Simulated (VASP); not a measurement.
# HfSc (P-6m2) in VASP: notebook, part 2 of 2

VASP 6.6.1. Earlier steps stand in the parts before.

## Step 3: Single point, PBEsol

This run uses another cell than the first one, of 22.25 Å³/atom, 0.990 times its volume.

INCAR reads:

```
PREC = Accurate
ENCUT = 520
EDIFF = 1E-7
ISMEAR = 0
SIGMA = 0.1
LREAL = F
LASPH = T
NELM = 60
ALGO = Normal
ISIF = 2
LWAVE = F
LCHARG = F
GGA = PS
NBANDS = 18
```

KPOINTS reads:

```
Automatic mesh
0
Gamma
  15 15 8
```

POSCAR reads:

```
HfSc
1.0
    3.1963814656      0.0000000000      0.0000000000
   -1.5981907328      2.7681475494      0.0000000000
    0.0000000000      0.0000000000      5.0291965059
Hf Sc
1 1
Direct
    0.6666666667      0.3333333333      0.5000000000
    0.3333333333      0.6666666667      0.0000000000
```

Potentials or basis: VASP PAW PBE potentials, release 64 (Hf_pv, Sc_sv).

Started as:

```console
$ cat potpaw_PBE.64/Hf_pv/POTCAR potpaw_PBE.64/Sc_sv/POTCAR > POTCAR
$ mpirun -np 1 vasp_std > vasp.out
```

Run time: 65 s. Hardware: 1 thread of AMD EPYC 9R45 (Zen 5), shared host; peak memory 0.21 GiB.

The run converged. Its results:

```
Free energy            : -17.0796 eV
Pressure               : -0.1 GPa
Band gap on the k mesh : none (metal or under the smearing width)
```

Levels at points of the mesh, in eV from the Fermi level:
```
           k point  band 8  band 9  band 10  band 11  band 12  band 13  band 14  band 15
(0.00, 0.00, 0.00)   -6.34   -2.59     0.88     1.57     1.57     1.89     2.25     2.25
(0.00, 0.00, 0.50)   -5.16   -3.65     0.43     1.00     1.37     1.37     1.61     1.61
```

Caveat: the PAW data sets were made with another functional, which shifts forces and pressure a little.

## Step 4: Relaxation of cell and atoms, PBEsol

This run uses another cell than the first one, of 23.20 Å³/atom, 1.033 times its volume.

INCAR reads:

```
SYSTEM = HfSc
PREC     = Accurate       ! precision mode
ENCUT    = 600            ! plane-wave cutoff, eV
EDIFF    = 1E-7           ! SCF threshold, eV
ISMEAR   = 0              ! smearing method
SIGMA    = 0.1            ! smearing width, eV
LREAL    = .False.        ! projectors in reciprocal space
LASPH    = .True.         ! aspherical terms in the spheres
NELM     = 100            ! most SCF steps
ALGO     = Fast           ! electronic algorithm
ISIF     = 3              ! what is computed and relaxed
LWAVE    = .False.        ! write WAVECAR
LCHARG   = .False.        ! write CHGCAR
GGA      = PS             ! functional
IBRION   = 2              ! ionic algorithm
NSW      = 100            ! ionic steps
EDIFFG   = -0.005         ! ionic threshold
```

KPOINTS reads:

```
regular mesh
0
Gamma
  15 15 8
  0 0 0
```

POSCAR reads:

```
HfSc
1.0
    3.2401204000      0.0000000000      0.0000000000
   -1.6200602000      2.8060265777      0.0000000000
    0.0000000000      0.0000000000      5.1041293100
Hf Sc
1 1
Direct
    0.6666666700      0.3333333300      0.5000000000
    0.3333333300      0.6666666700      0.0000000000
```

Started as:

```console
$ cat potpaw_PBE.64/Hf_pv/POTCAR potpaw_PBE.64/Sc_sv/POTCAR > POTCAR
$ mpirun -np 1 vasp_std > vasp.out
```

Run time: 8.6 min. Hardware: 1 thread of AMD EPYC 9R45 (Zen 5), shared host; peak memory 0.26 GiB.

Results (log left out):

| Property | Result |
| --- | --- |
| Free energy | -17.0805 eV |
| Relaxed volume | 22.23 Å³/atom |
| Relaxed cell | a = 3.195 Å, b = 3.195 Å, c = 5.029 Å, α = 90.00°, β = 90.00°, γ = 120.00° |
| Space group after relaxing (to 0.05 Å) | P-6m2 (No. 187) |
| Energy gained by relaxing | 10.5 meV/atom |
| Ionic steps | 12 |
| Pressure after relaxing | 0.0 GPa |
| Band gap on the k mesh | none (metal or under the smearing width) |

Step by step:
| step | energy change (eV) | largest force (eV/Å) | pressure (GPa) | volume (Å³) |
| --- | --- | --- | --- | --- |
| 1 | 0.0000 | 0.0000 | -3.37 | 46.41 |
| 2 | -0.0112 | 0.0000 | 2.57 | 43.20 |
| 3 | -0.0211 | 0.0000 | 0.00 | 44.47 |
| 4 | -0.0211 | 0.0000 | 0.06 | 44.43 |
| 5 | -0.0211 | 0.0000 | -0.03 | 44.48 |
| 6 | -0.0211 | 0.0000 | -0.03 | 44.48 |
| 7 | -0.0211 | 0.0000 | -0.02 | 44.48 |
| 8 | -0.0211 | 0.0000 | -0.03 | 44.47 |
| 9 | -0.0211 | 0.0000 | 0.02 | 44.45 |
| 10 | -0.0211 | 0.0000 | -0.01 | 44.47 |
| 11 | -0.0211 | 0.0000 | 0.00 | 44.47 |
| 12 | -0.0211 | 0.0000 | -0.01 | 44.47 |

Final structure:
```yaml
crystal:
  lattice:
    - [3.19533, 0.00000, 0.00000]
    - [-1.59767, 2.76724, 0.00000]
    - [0.00000, 0.00000, 5.02878]
  atoms:
    - { symbol: Hf, position: [0.66667, 0.33333, 0.50000] }
    - { symbol: Sc, position: [0.33333, 0.66667, 0.00000] }
```

Levels at points of the mesh, in eV from the Fermi level:
| k point | band 9 | band 10 | band 11 | band 12 | band 13 | band 14 |
| --- | --- | --- | --- | --- | --- | --- |
| (0.00, 0.00, 0.00) | -2.60 | 0.89 | 1.57 | 1.57 | 1.89 | 2.25 |
| (0.00, 0.00, 0.50) | -3.65 | 0.43 | 1.00 | 1.37 | 1.37 | 1.61 |

Caveat: the PAW data sets were made with another functional, which shifts forces and pressure a little. Spin-orbit coupling is left out, which matters for the levels of Hf.

## Step 5: Single point, PBEsol

This run uses another cell than the first one, of 22.52 Å³/atom, 1.002 times its volume.

INCAR reads:

```
SYSTEM = HfSc
PREC = Accurate
ENCUT = 520
EDIFF = 1E-6
ISMEAR = 0
SIGMA = 0.1
LREAL = .False.
LASPH = .True.
NELM = 80
ALGO = Normal
ISIF = 2
LWAVE = .False.
LCHARG = .True.
GGA = PS
LELF = .True.
LVHAR = .True.
NBANDS = 18
```

KPOINTS is that of step 4.

POSCAR reads:

```
HfSc
1.0
    3.2091784968      0.0000000000      0.0000000000
   -1.6045892484      2.7792301035      0.0000000000
    0.0000000000      0.0000000000      5.0497201096
Hf Sc
1 1
Direct
    0.6666666667      0.3333333333      0.5000000000
    0.3333333333      0.6666666667      0.0000000000
```

Started as:

```console
$ cat potpaw_PBE.64/Hf_pv/POTCAR potpaw_PBE.64/Sc_sv/POTCAR > POTCAR
$ mpirun -np 1 vasp_std > vasp.out
```

It took 57 s on 1 thread of AMD EPYC 9R45 (Zen 5), shared host; peak memory 0.21 GiB.

It converged, with:

```
Free energy            : -17.0777 eV
Pressure               : -1.1 GPa
Band gap on the k mesh : none (metal or under the smearing width)
```

Levels at points of the mesh, in eV from the Fermi level:
```csv
k point,band 7,band 8,band 9,band 10,band 11,band 12,band 13,band 14,band 15,band 16
"(0.00, 0.00, 0.00)",-27.40,-6.31,-2.57,0.85,1.56,1.56,1.87,2.23,2.23,2.65
"(0.00, 0.00, 0.50)",-27.40,-5.14,-3.65,0.43,1.00,1.36,1.36,1.60,1.60,3.92
```

Caveat: the PAW data sets were made with another functional, which shifts forces and pressure a little. The run has no spin-orbit coupling, so splittings on Hf are missing.

## Step 6: Single point, PBEsol

This run uses another cell than the first one, of 23.20 Å³/atom, 1.033 times its volume.

INCAR reads:

```
SYSTEM = HfSc
PREC     = Accurate       ! precision mode
ENCUT    = 520            ! plane-wave cutoff, eV
EDIFF    = 1E-6           ! SCF threshold, eV
ISMEAR   = 0              ! smearing method
SIGMA    = 0.1            ! smearing width, eV
LREAL    = .FALSE.        ! projectors in reciprocal space
LASPH    = .TRUE.         ! aspherical terms in the spheres
NELM     = 100            ! most SCF steps
ALGO     = Fast           ! electronic algorithm
ISIF     = 2              ! what is computed and relaxed
LWAVE    = .FALSE.        ! write WAVECAR
LCHARG   = .TRUE.         ! write CHGCAR
GGA      = PS             ! functional
LELF     = .TRUE.         ! ELF
LVHAR    = .TRUE.       
NBANDS   = 18             ! bands
```

KPOINTS reads:

```
regular mesh
0
G
  6 6 4
  0 0 0
```

POSCAR reads:

```
HfSc
1.0
    3.2401204000      0.0000000000      0.0000000000
   -1.6200602000      2.8060265777      0.0000000000
    0.0000000000      0.0000000000      5.1041293100
Hf Sc
1 1
Direct
    0.6666666700      0.3333333300      0.5000000000
    0.3333333300      0.6666666700      0.0000000000
```

Potentials or basis: VASP PAW PBE potentials, release 64 (Hf_pv, Sc_sv).

Started as:

```console
$ cat potpaw_PBE.64/Hf_pv/POTCAR potpaw_PBE.64/Sc_sv/POTCAR > POTCAR
$ mpirun -np 1 vasp_std > vasp.out
```

It took 18 s on 1 thread of AMD EPYC 9R45 (Zen 5), shared host; peak memory 0.13 GiB.

The run converged. Its results:

```
Free energy            : -17.0618 eV
Pressure               : -3.7 GPa
Band gap on the k mesh : none (metal or under the smearing width)
```

Stress tensor (GPa, compression positive):
```
-3.48  0.00  0.00
 0.00 -3.48  0.00
 0.00  0.00 -4.09
```

Levels at points of the mesh, in eV from the Fermi level:
```csv
k point,band 8,band 9,band 10,band 11,band 12,band 13,band 14,band 15
"(0.00, 0.00, 0.00)",-6.21,-2.49,0.76,1.57,1.57,1.83,2.19,2.19
"(0.50, 0.00, 0.00)",-2.59,-1.51,-1.35,-0.42,1.26,1.27,1.94,4.17
"(0.00, 0.00, 0.50)",-5.05,-3.65,0.44,0.98,1.39,1.39,1.56,1.56
"(0.50, 0.00, 0.50)",-2.56,-2.16,-0.36,-0.06,1.37,1.37,2.54,2.83
```

Caveat: the k mesh is coarse (spacing up to 0.37 Å⁻¹), so the values aren't converged; the PAW data sets were made with another functional, which shifts forces and pressure a little. The run has no spin-orbit coupling, so splittings on Hf are missing.

## Step 7: The runs side by side

| task | cell | k mesh | cutoff (eV) | target pressure | mesh quality | gap on the mesh (eV) | pressure (GPa) |
| --- | --- | --- | --- | --- | --- | --- | --- |
| relaxation of cell and atoms | relaxed to -1 GPa | 15 × 15 × 8 | 600 | -1 GPa | not flagged | none | -1.0 |
| single point | P-6m2, 22.25 Å³/atom | 15 × 15 × 8 | 520 | - | not flagged | none | -0.1 |
| relaxation of cell and atoms | relaxed | 15 × 15 × 8 | 600 | - | not flagged | none | 0.0 |
| single point | P-6m2, 22.52 Å³/atom | 15 × 15 × 8 | 520 | - | not flagged | none | -1.1 |
| single point | P-6m2, 23.2 Å³/atom | 6 × 6 × 4 | 520 | - | coarse | none | -3.7 |

Alike in all rows: level PBEsol; potentials or basis VASP PAW PBE potentials, release 64 (Hf_pv, Sc_sv); no spin polarisation; smearing gaussian 0.1 eV.

Caveats: some runs use coarse meshes; the PAW data sets were made with another functional, which shifts forces and pressure a little; the cell is relaxed towards a set pressure, so the enthalpy falls and the energy may rise (some runs).

Absolute energies hang on the potentials; compare differences alone.
